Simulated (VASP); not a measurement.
# Si (I4/mmm) in VASP: a series of runs

Si is run at these levels: PBEsol, RPBE, revPBE; tasks: single point.

Program: VASP 6.6.1. These are calculated values, not measurements. Logs are shortened: lines on timing, memory, paths and dates and some standing lists are left out, and cuts for length are marked.

**1. The cell of the first run**

Symmetry: I4/mmm, No. 139, tetragonal system. The conventional cell has a = 3.311 Å, b = 3.311 Å, c = 2.578 Å, α = 90.00°, β = 90.00°, γ = 90.00°. Si (site symmetry 4/mmm) has 14 Si at 2.58 to 3.31 Å within 3.4 Å.

**2. Single point, PBEsol**

The input, INCAR:

```
SYSTEM = Si
PREC = Accurate ; ENCUT = 520
EDIFF = 1E-7 ; ISMEAR = -1
SIGMA = 0.05 ; LREAL = .FALSE.
LASPH = .TRUE. ; NELM = 60
ALGO = Normal ; ISIF = 2
LWAVE = .FALSE. ; LCHARG = .FALSE.
GGA = PS ; NBANDS = 8
```

The input, KPOINTS:

```
Automatic mesh
0
G
  13 13 13
  0 0 0
```

The input, POSCAR:

```
Si
1.0
   -1.6556261214      1.6556261214      1.2891234376
    1.6556261214     -1.6556261214      1.2891234376
    1.6556261214      1.6556261214     -1.2891234376
Si
1
Direct
    0.0000000000      0.0000000000      0.0000000000
```

Potentials or basis: VASP PAW PBE potentials, release 64 (Si).

Launch:

```
> cat potpaw_PBE.64/Si/POTCAR > POTCAR
> mpirun -np 1 vasp_std > vasp.out
```

OUTCAR:

```text
SYSTEM = Si
   PREC = Accurate
   ENCUT = 520
   EDIFF = 1E-7
   ISMEAR = -1
   LREAL = .FALSE.
   LASPH = .TRUE.
   NELM = 60
   ISIF = 2
   GGA = PS

 ion  position               nearest neighbor table
   1  0.000  0.000  0.000-

  LATTYP: Found a body centered tetragonal cell.
 ALAT       =     3.3112522428
 C/A-ratio  =     0.7786319755

  Lattice vectors:

 A1 = (  -1.6556261214,   1.6556261214,   1.2891234376)
 A2 = (   1.6556261214,  -1.6556261214,   1.2891234376)
 A3 = (   1.6556261214,   1.6556261214,  -1.2891234376)

Analysis of symmetry for initial positions (statically):
=====================================================================
 Subroutine PRICEL returns:
 Original cell was already a primitive cell.

 Routine SETGRP: Setting up the symmetry group for a
 body centered tetragonal supercell.

 Subroutine GETGRP returns: Found 16 space group operations
 (whereof 16 operations were pure point group operations)
 out of a pool of 16 trial point group operations.

The static configuration has the point symmetry D_4h.

Analysis of symmetry for dynamics (positions and initial velocities):
=====================================================================
 Subroutine PRICEL returns:
 Original cell was already a primitive cell.

 Routine SETGRP: Setting up the symmetry group for a
 body centered tetragonal supercell.

 Subroutine GETGRP returns: Found 16 space group operations
 (whereof 16 operations were pure point group operations)
 out of a pool of 16 trial point group operations.

The dynamic configuration has the point symmetry D_4h.

 Subroutine INISYM returns: Found 16 space group operations
 (whereof 16 operations are pure point group operations),
 and found     1 'primitive' translations

----------------------------------------------------------------------------------------

                                     Primitive cell

  volume of cell :      14.1345

  direct lattice vectors                    reciprocal lattice vectors
    -1.655626121  1.655626121  1.289123438     0.000000000  0.302000550  0.387860453
     1.655626121 -1.655626121  1.289123438     0.302000550  0.000000000  0.387860453
     1.655626121  1.655626121 -1.289123438     0.302000550  0.302000550  0.000000000

  length of vectors
     2.672832757  2.672832757  2.672832757     0.491568981  0.491568981  0.427093274

  position of ions in fractional coordinates (direct lattice)
     0.000000000  0.000000000  0.000000000

  ion indices of the primitive-cell ions
   primitive index   ion index
                 1           1

----------------------------------------------------------------------------------------

 KPOINTS: Automatic mesh

Automatic generation of k-mesh.
 Grid dimensions read from file:
 generate k-points for:   13   13   13

 Generating k-lattice:

  Cartesian coordinates                     Fractional coordinates (reciprocal lattice)
     0.000000000  0.023230812  0.029835419     0.076923077 -0.000000000  0.000000000
     0.023230812  0.000000000  0.029835419    -0.000000000  0.076923077  0.000000000
     0.023230812  0.023230812  0.000000000     0.000000000  0.000000000  0.076923077

  Length of vectors
     0.037812999  0.037812999  0.032853329

  Shift w.r.t. Gamma in fractional coordinates (k-lattice)
     0.000000000  0.000000000  0.000000000

 Subroutine IBZKPT returns following result:
 ===========================================

 Found    196 irreducible k-points:

 Following reciprocal coordinates:
            Coordinates               Weight
  0.000000  0.000000  0.000000      1.000000
  0.076923 -0.000000  0.000000      8.000000
  0.153846  0.000000  0.000000      8.000000
  0.230769 -0.000000  0.000000      8.000000
  0.307692  0.000000  0.000000      8.000000
  0.384615  0.000000 -0.000000      8.000000
[... 16 lines left out ...]
  0.384615  0.153846 -0.000000     16.000000
  0.461538  0.153846 -0.000000     16.000000
 [... further k-points ...]
   k-points           NKPTS =    196   k-points in BZ     NKDIM =    196   number of bands    NBANDS=      8
   number of dos      NEDOS =    301   number of ions     NIONS =      1
   total plane-waves  NPLWV =   8000
   dimension x,y,z NGX =    20 NGY =   20 NGZ =   20
   dimension x,y,z NGXF=    40 NGYF=   40 NGZF=   40
   ions per type =               1
   NGX,Y,Z   is equivalent  to a cutoff of  12.44, 12.44, 12.44 a.u.
   NGXF,Y,Z  is equivalent  to a cutoff of  24.88, 24.88, 24.88 a.u.
 SYSTEM =  Si
   PREC   = accura    normal or accurate (medium, high low for compatibility)
   ISTART =      0    job   : 0-new  1-cont  2-samecut
   ICHARG =      2    charge: 1-file 2-atom 10-const
   ISPIN  =      1    spin polarized calculation?
   LNONCOLLINEAR =      F non collinear calculations
   LSORBIT =      F    spin-orbit coupling
   LASPH  =      T    aspherical Exc in radial PAW
   ENCUT  =  520.0 eV  38.22 Ry    6.18 a.u.   4.97  4.97  4.97*2*pi/ulx,y,z
   NELM   =     60;   NELMIN=  2; NELMDL= -5     # of ELM steps
   EDIFF  = 0.1E-06   stopping-criterion for ELM
   LREAL  =      F    real-space projection
   EDIFFG = 0.1E-05   stopping-criterion for IOM
   NSW    =      0    number of steps for IOM
   IBRION =     -1    ionic relax: 0-MD 1-quasi-New 2-CG
   NFREE  =      0    steps in history (QN), initial steepest desc. (CG)
   ISIF   =      2    stress and relaxation
   ISYM   =      2    0-nonsym 1-usesym 2-fastsym
   POTIM  = 0.5000    time-step for ionic-motion
   TEBEG  =    0.0;   TEEND  =   0.0 temperature during run
   PSTRESS=    0.0 pullay stress
   NELECT =       4.0000    total number of electrons
   NUPDOWN=      -1.0000    fix difference up-down
   EMIN   =  10.00;   EMAX   =-10.00  energy-range for DOS
   EFERMI =   0.00;   METHOD = LEGACY
   ISMEAR =    -1;   SIGMA  =   0.05  broadening in eV -4-tet -1-fermi 0-gaus
   EFERMI_NEDOS =   21; number of points for ismear=-14 and -15
   IALGO  =     38    algorithm
   IMIX   =      4    mixing-type and parameters
     AMIX     =   0.40;   BMIX     =  1.00
     AMIX_MAG =   1.60;   BMIX_MAG =  1.00
  volume/ion in A,a.u.               =      14.13        95.38
  Fermi-wavevector in a.u.,A,eV,Ry     =   1.074819  2.031113 15.717925  1.155235
  Thomas-Fermi vector in A             =   2.210658
   LORBIT       =      0    0 simple, 1 ext, 2 COOP (PROOUT), +10 PAW based schemes
   GGA     = PS    functional components
   LHFCALC =     F    Hartree Fock is set to
   AEXX    =    0.0000 exact exchange contribution
   IVDW    =     0    specifies the selected vdW correction
   LEPSILON=     F    determine dielectric tensor
   LRPA    =     F    only Hartree local field effects (RPA)
 non-spin polarized calculation
  energy-cutoff  :      520.00
  volume of cell :       14.13
 maximum number of plane-waves:       393
   NGX =  9   NGY =  9   NGZ =  9

 number of electron       4.0000000 magnetization

 Free energy of the ion-electron system (eV)
  ---------------------------------------------------
  ext. energy  EPLUGINS =         0.00000000
  ---------------------------------------------------
  free energy    TOTEN  =        -5.39019074 eV

  energy without entropy =       -5.38740567  energy(sigma->0) =       -5.38879821

 E-fermi :  10.3724     XC(G=0): -11.3247

 val. band max:       10.3347342171   @ k =   0.2308   0.1538   0.0769
 cond. band min:      10.3852732682   @ k =  -0.2308   0.3077   0.2308
 fundamental gap:      0.0505390511
 Fermi energy:        10.3724116162

 k-point     1 :       0.0000    0.0000    0.0000
  band No.  band energies     occupation
      1      -4.2794      2.00000
      2      19.4061      0.00000
      3      19.8692      0.00000
      4      19.8692      0.00000
      5      22.6384      0.00000
      6      24.7506      0.00000
      7      26.2902      0.00000
      8      26.2902      0.00000

 k-point     2 :       0.0769   -0.0000    0.0000
  band No.  band energies     occupation
      1      -4.0718      2.00000
      2      18.0103      0.00000
      3      19.3241      0.00000
      4      21.4667      0.00000
      5      21.8712      0.00000
      6      24.8215      0.00000
      7      25.1513      0.00000
      8      25.6795      0.00000

 k-point     3 :       0.1538    0.0000    0.0000
  band No.  band energies     occupation
      1      -3.4502      2.00000
      2      16.7431      0.00000
      3      18.3766      0.00000
      4      18.9103      0.00000
      5      21.9380      0.00000
      6      24.0822      0.00000
      7      24.8754      0.00000
      8      26.7576      0.00000

 k-point     4 :       0.2308   -0.0000    0.0000
  band No.  band energies     occupation
      1      -2.4186      2.00000
      2      15.3361      0.00000
      3      15.8294      0.00000
      4      17.5828      0.00000
      5      20.2782      0.00000
      6      22.6253      0.00000
      7      27.2291      0.00000
      8      27.9087      0.00000

 k-point     5 :       0.3077    0.0000    0.0000
  band No.  band energies     occupation
      1      -0.9834      2.00000
      2      11.8446      0.00000
      3      15.2720      0.00000
      4      17.0271      0.00000
      5      18.6540      0.00000
      6      21.2466      0.00000
      7      27.8494      0.00000
      8      30.1723      0.00000

 k-point     6 :       0.3846    0.0000   -0.0000
  band No.  band energies     occupation
      1       0.8453      2.00000
      2       8.5999      2.00000
      3      15.0483      0.00000
      4      16.7263      0.00000
      5      17.3869      0.00000
      6      20.1836      0.00000
      7      28.1413      0.00000
      8      32.5155      0.00000

 k-point     7 :       0.4615    0.0000   -0.0000
  band No.  band energies     occupation
      1       3.0443      2.00000
      2       5.6832      2.00000
      3      15.0633      0.00000
      4      16.6177      0.00000
      5      16.6202      0.00000
      6      19.5930      0.00000
      7      28.5574      0.00000
      8      31.4581      0.00000

 k-point     8 :       0.0769    0.0769    0.0000
  band No.  band energies     occupation
      1      -3.6056      2.00000
      2      17.2192      0.00000
      3      19.7401      0.00000
      4      19.7583      0.00000
      5      21.4402      0.00000
      6      22.6642      0.00000
      7      24.6550      0.00000
      8      26.4783      0.00000

 k-point     9 :       0.1538    0.0769   -0.0000
  band No.  band energies     occupation
      1      -2.7279      2.00000
      2      16.2515      0.00000
      3      16.6620      0.00000
      4      18.3657      0.00000
      5      20.6645      0.00000
      6      22.5357      0.00000
      7      25.0497      0.00000
      8      26.3822      0.00000

 k-point    10 :       0.2308    0.0769    0.0000
  band No.  band energies     occupation
      1      -1.4441      2.00000
      2      13.2026      0.00000
      3      15.5967      0.00000
      4      16.7502      0.00000
      5      19.7298      0.00000
      6      21.7163      0.00000
      7      25.9881      0.00000
      8      27.4428      0.00000
[... 78 lines left out ...]
 k-point    18 :      -0.1538    0.0769    0.0000
  band No.  band energies     occupation
      1      -3.7605      2.00000
      2      15.3886      0.00000
      3      19.2012      0.00000
      4      21.0643      0.00000
      5      22.7435      0.00000
      6      24.4853      0.00000
      7      25.6656      0.00000
      8      27.2241      0.00000

 k-point    19 :      -0.0769    0.0769    0.0000
  band No.  band energies     occupation
      1      -4.1235      2.00000
      2      16.8011      0.00000
      3      19.9771      0.00000
      4      21.1991      0.00000
      5      23.6095      0.00000
      6      23.8470      0.00000
      7      25.9520      0.00000
      8      27.4425      0.00000

 k-point    20 :       0.1538    0.1538    0.0000
  band No.  band energies     occupation
      1      -1.5980      2.00000
      2      14.3271      0.00000
      3      15.5481      0.00000
      4      15.5562      0.00000
      5      21.3124      0.00000
      6      22.4981      0.00000
      7      25.0259      0.00000
      8      25.4823      0.00000

 k-point    21 :       0.2308    0.1538    0.0000
  band No.  band energies     occupation
      1      -0.0680      2.00000
      2      11.3424      0.00000
      3      13.5180      0.00000
      4      15.1494      0.00000
      5      20.6907      0.00000
      6      22.5983      0.00000
      7      24.8316      0.00000
      8      27.5283      0.00000

 k-point    22 :       0.3077    0.1538   -0.0000
  band No.  band energies     occupation
      1       1.8507      2.00000
      2       8.2698      2.00000
      3      12.1691      0.00000
      4      15.0845      0.00000
      5      19.9146      0.00000
      6      22.5437      0.00000
      7      25.2273      0.00000
      8      30.5982      0.00000

 k-point    23 :       0.3846    0.1538   -0.0000
  band No.  band energies     occupation
      1       4.1081      2.00000
      2       5.5001      2.00000
      3      11.2463      0.00000
      4      15.3595      0.00000
      5      19.2735      0.00000
      6      22.8897      0.00000
      7      25.9935      0.00000
      8      33.7219      0.00000

 k-point    24 :       0.4615    0.1538   -0.0000
  band No.  band energies     occupation
      1       2.9428      2.00000
      2       6.8509      2.00000
      3      10.7208      0.00188
      4      15.9443      0.00000
      5      18.9641      0.00000
      6      23.5974      0.00000
      7      27.0842      0.00000
      8      34.1970      0.00000

 [... further k-points ...]

------------------------ aborting loop because EDIFF is reached ----------------------------------------

  FORCE on cell =-STRESS in cart. coord.  units (eV):
  Direction    XX          YY          ZZ          XY          YZ          ZX
  --------------------------------------------------------------------------------------
  -------------------------------------------------------------------------------------
  Total        0.0141036      0.0141036      0.0122625      0.0000000      0.0000000      0.0000000
  in kB        1.5986751      1.5986751      1.3899815      0.0000000      0.0000000      0.0000000
  external PRESSURE =       1.5291106 kB  Pullay stress =       0.0000000 kB

 VOLUME and BASIS-vectors are now :
 -----------------------------------------------------------------------------
  energy-cutoff  :      520.00
  volume of cell :       14.13
      direct lattice vectors                 reciprocal lattice vectors
    -1.655626121  1.655626121  1.289123438     0.000000000  0.302000550  0.387860453
     1.655626121 -1.655626121  1.289123438     0.302000550  0.000000000  0.387860453
     1.655626121  1.655626121 -1.289123438     0.302000550  0.302000550  0.000000000

 POSITION                                       TOTAL-FORCE (eV/Angst)
 -----------------------------------------------------------------------------------
      0.00000      0.00000      0.00000         0.000000      0.000000      0.000000
 -----------------------------------------------------------------------------------
    total drift:                                0.000000      0.000000     -0.000000

  FREE ENERGIE OF THE ION-ELECTRON SYSTEM (eV)
  ---------------------------------------------------
  free  energy   TOTEN  =        -5.3901907429 eV

  energy  without entropy=       -5.3874056692  energy(sigma->0) =       -5.38879821
```

It took 12 s on 1 thread of Intel Xeon 6975P-C (Granite Rapids), shared host; peak memory 0.13 GiB.

Results:

| Property | Result |
| --- | --- |
| Free energy | -5.3902 eV |
| Pressure | 0.2 GPa |
| Band gap on the k mesh | zero (band 2 reaches 19.78 eV, above the bottom of band 3 at 6.92 eV) |

Caveat: the PAW data sets were made with another functional, which shifts forces and pressure a little.

(Part 1 of 2 ends here.)
